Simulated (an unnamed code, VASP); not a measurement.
# C (amorphous carbon) in two plane-wave programs

One calculation is typed for both programs; each brings its own data sets. How far apart do they land? Of the first pair: The structure shown is the start of the unnamed-code relaxation below; VASP solves that cell, so the two are compared at the walk's first step.

Method: plane waves, with VASP 6.6.1 beside it; revPBE, in the unnamed code.

## (1) The starting structure

The cell holds 160 atoms: 160 C. Its edges and angles: a = 10.418 Å, b = 10.668 Å, c = 10.587 Å, α = 88.7°, β = 90.3°, γ = 85.9°. As first built, before any earlier steps moved the atoms or strained the cell (in the runner's words): 160 atoms (160 C) placed at random at 2.49 g/cm^3, melted at 5500 K for 10 ps at fixed volume with the LCBOP (Los and Fasolino, Phys. Rev. B 68, 024107 (2003)). Quenched from 5500 K to 700 K at 500 K/ps and fixed volume, held 5 ps.

## (2) the unnamed code: relaxation, revPBE

The unnamed code runs on its default PAW (the set named soft_2) files.

The two programs are compared at the cell with which this relaxation starts, whose forces are those of its first step.

input.yaml reads:

```yaml
crystal:
  lattice:
    - [10.41119, 0.37348, -0.02544]
    - [0.37348, 10.66036, 0.12187]
    - [-0.02544, 0.12187, 10.58669]
  atoms:
    - { symbol: C, position: [0.69902, 0.6327, 0.1905] }
    - { symbol: C, position: [0.82086, 0.07818, 0.80726] }
    - { symbol: C, position: [0.17544, 0.1261, 0.89708] }
    - { symbol: C, position: [0.62093, 0.26778, 0.46602] }
    - { symbol: C, position: [0.17744, 0.24583, 0.68747] }
    - { symbol: C, position: [0.3723, 0.84636, 0.04077] }
    - { symbol: C, position: [0.5885, 0.62301, 0.63386] }
    - { symbol: C, position: [0.23325, 0.74207, 0.26349] }
    - { symbol: C, position: [0.43021, 0.65866, 0.30905] }
    - { symbol: C, position: [0.1681, 0.08122, 0.12777] }
    - { symbol: C, position: [0.46798, 0.59299, 0.67336] }
    - { symbol: C, position: [0.59852, 0.1162, 0.96866] }
    - { symbol: C, position: [0.74268, 0.98241, 0.56169] }
    - { symbol: C, position: [0.62683, 0.7982, 0.49262] }
    - { symbol: C, position: [0.66102, 0.89022, 0.0454] }
    - { symbol: C, position: [0.95018, 0.55416, 0.76053] }
    - { symbol: C, position: [0.95074, 0.0837, 0.56292] }
    - { symbol: C, position: [0.80907, 0.09445, 0.38213] }
    - { symbol: C, position: [0.78633, 0.33658, 0.78926] }
    - { symbol: C, position: [0.12579, 0.44358, 0.57144] }
    - { symbol: C, position: [0.4021, 0.79072, 0.56599] }
    - { symbol: C, position: [0.91261, 0.98338, 0.76684] }
    - { symbol: C, position: [0.47576, 0.7549, 0.98338] }
    - { symbol: C, position: [0.47859, 0.98733, 0.75357] }
    - { symbol: C, position: [0.13717, 0.18373, 0.47417] }
    - { symbol: C, position: [0.50917, 0.35766, 0.01293] }
    - { symbol: C, position: [0.18453, 0.28977, 0.26069] }
    - { symbol: C, position: [0.34046, 0.01019, 0.76395] }
    - { symbol: C, position: [0.55867, 0.29302, 0.12489] }
    - { symbol: C, position: [0.53674, 0.04051, 0.65657] }
[... 124 atom lines left out ...]
    - { symbol: C, position: [0.37811, 0.29937, 0.96798] }
    - { symbol: C, position: [0.6733, 0.35677, 0.85066] }
    - { symbol: C, position: [0.245, 0.83925, 0.0002] }
    - { symbol: C, position: [0.19926, 0.16221, 0.34712] }
    - { symbol: C, position: [0.8047, 0.31118, 0.56821] }
    - { symbol: C, position: [0.2566, 0.96102, 0.67559] }
kpoints:
  mp_grid: { grid: [1, 1, 1] }
hamiltonian:
  xc: revpbe
scf:
  occupations: { method: gaussian, width: 0.05 }
output:
  forces: true
  eigenvalues: true
  stress: true
relax:
  f_tol: 0.05
  max_steps: 70
```

Command:

```
$ dft run input.yaml --threads 4 --pin off --max-ram 8192MiB --backend cpu --events-out ev --progress --plain --runs-dir out
```

Numbers of over 12 decimals in the logs are rounded to 6 here.

Output:

```text
Warning: output.stress: scf.convergence.dr2_threshold = 1e-7 eV (the SCF's general default) is looser than the 1.08e-8 eV advised for a printed stress (1e-10 eV for each atom of the cell: 160, of which 108 are counted). What an SCF threshold leaves in a stress goes as its square root, and in the free energy as the threshold itself, and one threshold admits the most on a small cell: [figures from the program's tests c [...]
Engine: dft, aarch64-unknown-linux-gnu
Pseudopotentials: kind: paw
Pseudopotential: C, paw, valence charge 4, recommended cutoff 420 eV (normal), C.paw
Functional definition: revPBE
  parameter kappa = 1.245
  parameter beta = 0.066725
  exchange = pbe_x(kappa = kappa, mu = beta*pi^2/3)
  correlation = pbe_c(beta = beta)
Crystal: 160 atoms, lattice volume = 1173.345 Å³
Basis set: ecut = 420 eV, 22937 PW (Γ), exchange–correlation on 144×144×144 points (8 copies of the dense FFT grid, shifted against one another)
Bands: 480, of which v1, the nominal top of the filled ones, is band 320 counted from 1 (319 counted from 0)
Symmetry: 1 space group operations
Space group: P1 (ITA 1), of the structure as read, at distance tolerance 1.1e-4 Å
k-points: 1
Non-local potential: C, projectors of the file, l = 0: 2, l = 1: 2, l = 2: 1
PAW form: soft (Blöchl's): semilocal exchange-correlation on the pseudo side does not see the compensation charge
PAW frozen core: C, regenerated for the run's functional, and the local potential with it (the file was generated under x = pbe(κ = 0.804, μ = 0.219515), c = pbe(β = 0.066725))
PAW one-centre angular grid: C, 110 points (default); XC on 64 Gauss nodes
Initial density: superposition of atomic densities (neutral atoms: chi_scale 0, normalization atom), corrected by the library's trained network
Initial wavefunctions: pseudopotential atomic-orbital guess
Functional: x = revpbe(κ = 1.245, μ = 0.219515), c = pbe(β = 0.066725)
SCF iter   1: F=—  HF=-40147.016646 eV  |F-HF|=—  |Δ(HF+E_count)|=         —  Δρ=1.61e-2  dr2=4.32e0  ethr=1.77e-3  ⟨swp⟩=6.0  Hψ=2126  notcnv=0  defer=82
preconditioner: auto → Resta (q_TF=auto, 2.466 Å⁻¹)  ε∞=4.2  [insulator: Δε(μ)=0.271 eV  Ē_g=15.331 eV  σ=0.050 eV  W_gap=1.00  n_scr=288 (ndim 8)  ℏωp=27.4 eV  f_vac=0.007  D(μ)=0.03/eV (n_scr^D=0)  ε∞_Penn≈4.2]
SCF iter   2: F=—  HF=-40146.548043 eV  |F-HF|=—  |Δ(HF+E_count)|=   4.69e-1  Δρ=8.05e-3  dr2=1.03e0  ethr=6.75e-4  ⟨swp⟩=1.0  Hψ=552  notcnv=0  defer=127
SCF iter   3: F=—  HF=-40146.418925 eV  |F-HF|=—  |Δ(HF+E_count)|=   1.29e-1  Δρ=1.27e-3  dr2=1.53e-2  ethr=1.61e-4  ⟨swp⟩=3.0  Hψ=628  notcnv=0  defer=149
SCF iter   4: F=—  HF=-40146.423937 eV  |F-HF|=—  |Δ(HF+E_count)|=   5.01e-3  Δρ=2.90e-4  dr2=1.06e-3  ethr=2.39e-6  ⟨swp⟩=2.0  Hψ=643  notcnv=0  defer=149
SCF iter   5: F=—  HF=-40146.424660 eV  |F-HF|=—  |Δ(HF+E_count)|=   7.23e-4  Δρ=7.87e-5  dr2=8.15e-5  ethr=1.66e-7  ⟨swp⟩=2.0  Hψ=651  notcnv=0  defer=149
SCF iter   6: F=—  HF=-40146.424776 eV  |F-HF|=—  |Δ(HF+E_count)|=   1.17e-4  Δρ=2.28e-5  dr2=9.50e-6  ethr=9.77e-9  ⟨swp⟩=18.0  Hψ=2902  notcnv=0
SCF iter   7: F=-40146.424789 eV  HF=-40146.424788 eV  |F-HF|=8.30e-7  |Δ(HF+E_count)|=   1.21e-5  Δρ=7.05e-6  dr2=7.92e-7  ethr=1.48e-9  ⟨swp⟩=3.0  Hψ=1576  notcnv=0
SCF 1 converged in 7 iterations: F = -40146.424789 eV  dr2 = 7.92e-7
  greatest PAW one-centre occupation: 0.726 electrons in one spin orbital (limit 2), on the C atom at site 147 (counted from 0), in its partial waves of l = 0
relax step   1: F+E_penalty+E_count = -40146.42478930 eV  Δ(F+E_penalty+E_count) = +0.000e0 eV  max|allowed force component| = 1.729e0 eV/Å  Δτ_max = 0.0000 Å  (7 SCF iters, dr2 threshold 6.25e-5 eV, accepted)
Initial density: handed on by an earlier stage of this run
Initial wavefunctions: those handed on with the density
iter 1 solved again at ethr=4.78e-4 eV; its pass at ethr=3.10e-3 eV (dr2=3.06e0 eV) is discarded
[...]
- { symbol: C, position: [0.598442, 0.969666, 0.953907] }
    - { symbol: C, position: [0.855289, 0.746447, 0.082897] }
    - { symbol: C, position: [0.302851, 0.112755, 0.133245] }
    - { symbol: C, position: [0.888617, 0.606339, 0.100574] }
    - { symbol: C, position: [0.505266, 0.553122, 0.322651] }
    - { symbol: C, position: [0.254325, 0.591466, 0.017839] }
    - { symbol: C, position: [0.312936, 0.093391, 0.868633] }
    - { symbol: C, position: [0.507048, 0.792270, 0.464046] }
    - { symbol: C, position: [0.102138, 0.081271, 0.011933] }
    - { symbol: C, position: [0.899070, 0.393641, 0.048935] }
    - { symbol: C, position: [0.349122, 0.134078, 0.518031] }
    - { symbol: C, position: [0.052922, 0.732808, 0.668367] }
    - { symbol: C, position: [0.198451, 0.822111, 0.881477] }
    - { symbol: C, position: [0.462472, 0.781373, 0.337555] }
    - { symbol: C, position: [0.293990, 0.609296, 0.889199] }
    - { symbol: C, position: [0.923018, 0.638123, 0.446624] }
    - { symbol: C, position: [0.055967, 0.318511, 0.209135] }
    - { symbol: C, position: [0.779355, 0.181359, 0.091392] }
    - { symbol: C, position: [0.265483, 0.722762, 0.825590] }
    - { symbol: C, position: [0.138860, 0.070754, 0.257120] }
    - { symbol: C, position: [0.110703, 0.971717, 0.717441] }
    - { symbol: C, position: [0.225671, 0.431187, 0.790980] }
    - { symbol: C, position: [0.046208, 0.556802, 0.263996] }
    - { symbol: C, position: [0.206558, 0.749261, 0.400940] }
[...]
- { symbol: C, position: [0.893972, 0.774377, 0.834164] }
    - { symbol: C, position: [0.017615, 0.040952, 0.308131] }
    - { symbol: C, position: [0.384986, 0.299134, 0.961128] }
    - { symbol: C, position: [0.673376, 0.364896, 0.844559] }
    - { symbol: C, position: [0.228151, 0.831624, 0.00975095] }
    - { symbol: C, position: [0.201824, 0.159696, 0.346827] }
    - { symbol: C, position: [0.803704, 0.325062, 0.554354] }
    - { symbol: C, position: [0.249037, 0.965021, 0.679784] }
```

Run time: 7.7 min. Hardware: 4 threads of Arm Neoverse V1, shared host; peak memory 1.8 GiB.

## (3) VASP: single point, revPBE, start cell, pair 1

The same cell, functional, mesh and smearing now go to VASP, with its own data sets.

Lines of VASP's logs that name or quote its potential files are left out.

INCAR reads:

```
SYSTEM = C
PREC = Accurate
ENCUT = 520
EDIFF = 1E-06
NELM = 120
ISMEAR = 0
SIGMA = 0.05
LREAL = Auto
ALGO = Normal
GGA = RE
NBANDS = 432
LORBIT = 11
LWAVE = .FALSE.
LCHARG = .FALSE.
ISIF = 2
LASPH = .TRUE.
GGA_COMPAT = .FALSE.
EFERMI = MIDGAP
```

POSCAR reads:

```
C
1.0
   10.4111900000      0.3734800000     -0.0254400000
    0.3734800000     10.6603600000      0.1218700000
   -0.0254400000      0.1218700000     10.5866900000
C
160
Direct
    0.6990214793      0.6327003113      0.1905010839
    0.8208607803      0.0781815662      0.8072640940
    0.1754387926      0.1260980043      0.8970788414
    0.6209324800      0.2677771499      0.4660155838
    0.1774414193      0.2458309988      0.6874721642
    0.3722955040      0.8463585062      0.0407705795
    0.5884958207      0.6230146508      0.6338567142
    0.2332541748      0.7420736808      0.2634909936
    0.4302068673      0.6586609563      0.3090459296
    0.1680995193      0.0812211473      0.1277715727
    0.4679831448      0.5929870520      0.6733585435
    0.5985237967      0.1161980620      0.9686564344
    0.7426795647      0.9824124644      0.5616927634
    0.6268276615      0.7981960574      0.4926157602
    0.6610171088      0.8902223337      0.0453989755
    0.9501776874      0.5541596499      0.7605339425
    0.9507423288      0.0837038703      0.5629224899
    0.8090666432      0.0944489523      0.3821281403
    0.7863341333      0.3365770398      0.7892632822
    0.1257945275      0.4435757382      0.5714384418
    0.4021040065      0.7907186013      0.5659903756
    0.9126079622      0.9833818632      0.7668376045
    0.4757648647      0.7548963844      0.9833766962
    0.4785929433      0.9873322386      0.7535735177
    0.1371740471      0.1837256006      0.4741707813
    0.5091685850      0.3576577313      0.0129280730
    0.1845332030      0.2897659956      0.2606934502
    0.3404633623      0.0101911150      0.7639516597
    0.5586718895      0.2930226118      0.1248928558
    0.5367373461      0.0405073542      0.6565714087
[... 124 atom lines left out ...]
    0.3781139339      0.2993720600      0.9679828866
    0.6733039536      0.3567670118      0.8506577275
    0.2450020913      0.8392466882      0.0002034497
    0.1992615740      0.1622061267      0.3471246588
    0.8046952248      0.3111822540      0.5682085397
    0.2565955401      0.9610212049      0.6755943677
```

KPOINTS reads:

```
Automatic mesh
0
Gamma
1 1 1
0 0 0
```

PAW data sets: C (PBE family, release 64).

Command:

```
$ export OMP_NUM_THREADS=3
$ mpirun -np 1 vasp_gam
```

Output:

```text
[banner, memory and clock lines left out]
running    1 mpi-ranks, on    1 nodes
[...]
Offloading initialized ...    1 GPUs detected
[...]
|                                                                             |
|               ----> ADVICE to this user running VASP <----                  |
|                                                                             |
|     You enforced a specific xc type in the INCAR file but a different       |
|     [... a line on the potential file left out ...]
|     I HOPE YOU KNOW WHAT YOU ARE DOING!                                     |
|                                                                             |

 LDA part: xc-table for (Slater+PW92), standard interpolation
 POSCAR, INCAR and KPOINTS ok, starting setup
[...]
entering main loop
       N       E                     dE             d eps       ncg     rms          rms(c)
DAV:   1     0.458046351262E+04    0.45805E+04   -0.38512E+05   864   0.151E+03
DAV:   2    -0.941432986654E+03   -0.55219E+04   -0.51741E+04  1128   0.350E+02
DAV:   3    -0.134664190638E+04   -0.40521E+03   -0.39255E+03  1008   0.939E+01
DAV:   4    -0.135661481323E+04   -0.99729E+01   -0.99063E+01  1008   0.158E+01
[...]
DAV:  17    -0.126292781619E+04   -0.18243E-04   -0.22956E-05   992   0.815E-03    0.777E-03
DAV:  18    -0.126292782246E+04   -0.62686E-05   -0.93559E-06   952   0.506E-03    0.323E-03
DAV:  19    -0.126292782329E+04   -0.83139E-06   -0.16272E-06   672   0.224E-03
   1 F= -.12629278E+04 E0= -.12629277E+04  d E =-.219370E-03
```

Parts of OUTCAR (step 3):

```text
  FREE ENERGIE OF THE ION-ELECTRON SYSTEM (eV)
  ---------------------------------------------------
  free  energy   TOTEN  =     -1262.9278232904 eV

  energy  without entropy=    -1262.9276039205  energy(sigma->0) =    -1262.92771361
```

The run ends at a pressure of 35.94 GPa, with forces up to 2.0 eV/Å.

## (4) Differences

Known differences besides the potentials themselves: the cutoff is 420 eV in the unnamed code and 520 eV in VASP (PREC = Accurate, projectors in real space); the unnamed code makes its cores anew for this functional, VASP keeps those of its PBE data sets. Total energies have different zeros and are not compared.

Forces on 9 of the 160 atoms, those with the largest forces and the largest differences (eV/Å; atoms numbered as in POSCAR):

```
atom         unnamed x, y, z            VASP x, y, z
  C1    -0.664, 1.729, 0.568    -0.678, 1.752, 0.574
  C2   -1.363, -0.405, 1.157   -1.402, -0.406, 1.167
 C25   -0.787, 0.058, -1.342   -0.827, 0.057, -1.386
 C48  -0.346, -0.335, -1.014  -0.359, -0.358, -1.076
 C53    -0.666, 0.003, 0.879    -0.705, 0.066, 0.930
 C83    0.628, -0.022, 1.584    0.651, -0.015, 1.645
 C84    0.007, 0.572, -1.450    0.013, 0.582, -1.477
 C94   -0.853, 1.194, -0.853   -0.865, 1.233, -0.864
C104     0.647, 1.224, 0.709     0.645, 1.256, 0.735
```

The forces differ by 17 meV/Å r.m.s., which is 3.1 % of the r.m.s. force of 0.545 eV/Å (both taken over all components).

## (5) the unnamed code: relaxation, revPBE

This run makes the geometry at which the two programs are then compared.

The structure compared here is the end of the unnamed-code relaxation.

This is the run of step 2 again, met here at its other cell.

## (6) VASP: single point, revPBE, relaxed atoms in a fixed cell, pair 2

The same cell, functional, mesh and smearing now go to VASP, with its own data sets.

INCAR: that of step 3 with these lines changed.

```diff
@@ -2,3 +2,3 @@
 PREC = Accurate
-ENCUT = 520
+ENCUT = 600
 EDIFF = 1E-06
```

POSCAR reads:

```
C
1.0
   10.4111900000      0.3734800000     -0.0254400000
    0.3734800000     10.6603600000      0.1218700000
   -0.0254400000      0.1218700000     10.5866900000
C
160
Direct
    0.6844600000      0.6323600000      0.2264500000
    0.7773300000      0.0993600000      0.8390800000
    0.1768000000      0.1204800000      0.9013000000
    0.6196400000      0.2830500000      0.4600400000
    0.1829500000      0.2395700000      0.6898000000
    0.3612100000      0.8315300000      0.0451100000
    0.5963800000      0.6098400000      0.6057600000
    0.2165700000      0.7451700000      0.2646100000
    0.4172500000      0.6579300000      0.3120200000
    0.1721700000      0.0693600000      0.1307900000
    0.4706800000      0.5901300000      0.6501700000
    0.6350000000      0.1031000000      0.9372600000
    0.7417200000      0.9927900000      0.5623400000
    0.6388400000      0.8057100000      0.4769600000
    0.6548000000      0.8778000000      0.0478900000
    0.9583000000      0.5553600000      0.7666300000
    0.9470100000      0.0912500000      0.5634000000
    0.8082100000      0.1029000000      0.3756600000
    0.7893700000      0.3500100000      0.7799700000
    0.1343300000      0.4426700000      0.5695100000
    0.4181900000      0.8091400000      0.5731500000
    0.8955800000      0.0070900000      0.7968700000
    0.4633400000      0.7368500000      0.9855200000
    0.4753400000      0.9726700000      0.7530800000
    0.1397400000      0.1807300000      0.4743200000
    0.5047600000      0.3660000000      0.0049900000
    0.1878100000      0.2900700000      0.2607800000
    0.3374300000      0.0035500000      0.7710700000
    0.5597500000      0.2884400000      0.1112500000
    0.5366500000      0.0374700000      0.6609100000
[... 124 atom lines left out ...]
    0.3849900000      0.2991300000      0.9611300000
    0.6733800000      0.3649000000      0.8445600000
    0.2281500000      0.8316200000      0.0097500000
    0.2018200000      0.1597000000      0.3468300000
    0.8037000000      0.3250600000      0.5543500000
    0.2490400000      0.9650200000      0.6797800000
```

KPOINTS is that of step 3.

Output:

```text
[banner, memory and clock lines left out]
running    1 mpi-ranks, on    1 nodes
[...]
Offloading initialized ...    1 GPUs detected
[...]
[... a notice as in an earlier step ...]

 LDA part: xc-table for (Slater+PW92), standard interpolation
 POSCAR, INCAR and KPOINTS ok, starting setup
[...]
entering main loop
       N       E                     dE             d eps       ncg     rms          rms(c)
DAV:   1     0.489535121942E+04    0.48954E+04   -0.41784E+05   864   0.169E+03
DAV:   2    -0.895279498162E+03   -0.57906E+04   -0.54077E+04  1104   0.365E+02
DAV:   3    -0.133902350561E+04   -0.44374E+03   -0.42907E+03  1032   0.981E+01
DAV:   4    -0.135094000988E+04   -0.11917E+02   -0.11812E+02  1024   0.171E+01
[...]
DAV:  17    -0.127083455150E+04   -0.12906E-04   -0.16696E-05   968   0.715E-03    0.638E-03
DAV:  18    -0.127083455596E+04   -0.44596E-05   -0.76823E-06   968   0.461E-03    0.256E-03
DAV:  19    -0.127083455639E+04   -0.43549E-06   -0.10166E-06   624   0.175E-03
   1 F= -.12708346E+04 E0= -.12708336E+04  d E =-.190159E-02
```

OUTCAR, selected parts (step 6):

```text
  FREE ENERGIE OF THE ION-ELECTRON SYSTEM (eV)
  ---------------------------------------------------
  free  energy   TOTEN  =     -1270.8345563945 eV

  energy  without entropy=    -1270.8326548057  energy(sigma->0) =    -1270.83360560
```

The run ends at a pressure of 21.61 GPa, with forces up to 0.068 eV/Å.

## (7) Comparison

What differs besides the data sets and the points named for the pairs above, as far as they apply: the cutoff is 420 eV in the unnamed code and 600 eV in VASP (PREC = Accurate, projectors in real space). Total energies have different zeros and are not compared.

Compared:

```
              quantity  unnamed  VASP  difference
        pressure (GPa)   21.68  21.61       +0.07
gap on the k mesh (eV)   0.184  0.184       0.000
```

The largest component of a force difference here is 56 meV/Å. A gap on the mesh is an upper bound, since the band edges may lie between its points.

## (8) What came out

```json
{
  "r.m.s. force difference (single point, revPBE, start cell, pair 1)": "3.1 % of the r.m.s. force",
  "r.m.s. force difference (single point, revPBE, relaxed atoms in a fixed cell, pair 2)": "16 meV/Å"
}
```

What this shows: The r.m.s. force difference is 16 meV/Å (single point, revPBE, relaxed atoms in a fixed cell, pair 2), beyond the 12 meV/Å picked in this series as the mark of a large difference. What causes the difference of the single point, revPBE, start cell, pair 1 pair stays open here. What causes the difference of the single point, revPBE, relaxed atoms in a fixed cell, pair 2 pair stays open here. Such differences can come from data sets, numerical settings and the points named under the comparisons, not from the functional's error against experiment.

[Lines on the potential files, build, host, timing and source positions are cut from VASP's logs without a mark.]

[Logs are printed without paths, hosts, clocks, repeated set-up lines and the standing remarks that a program may print on its own settings, such as how far it seeks lower states.]

[Hosts, paths, dates, database ids (printed as entryN), source tags and the programs' standing remarks are cut or masked in the printed files.]

[VASP runs that did not converge can be left out without a line of their own.]
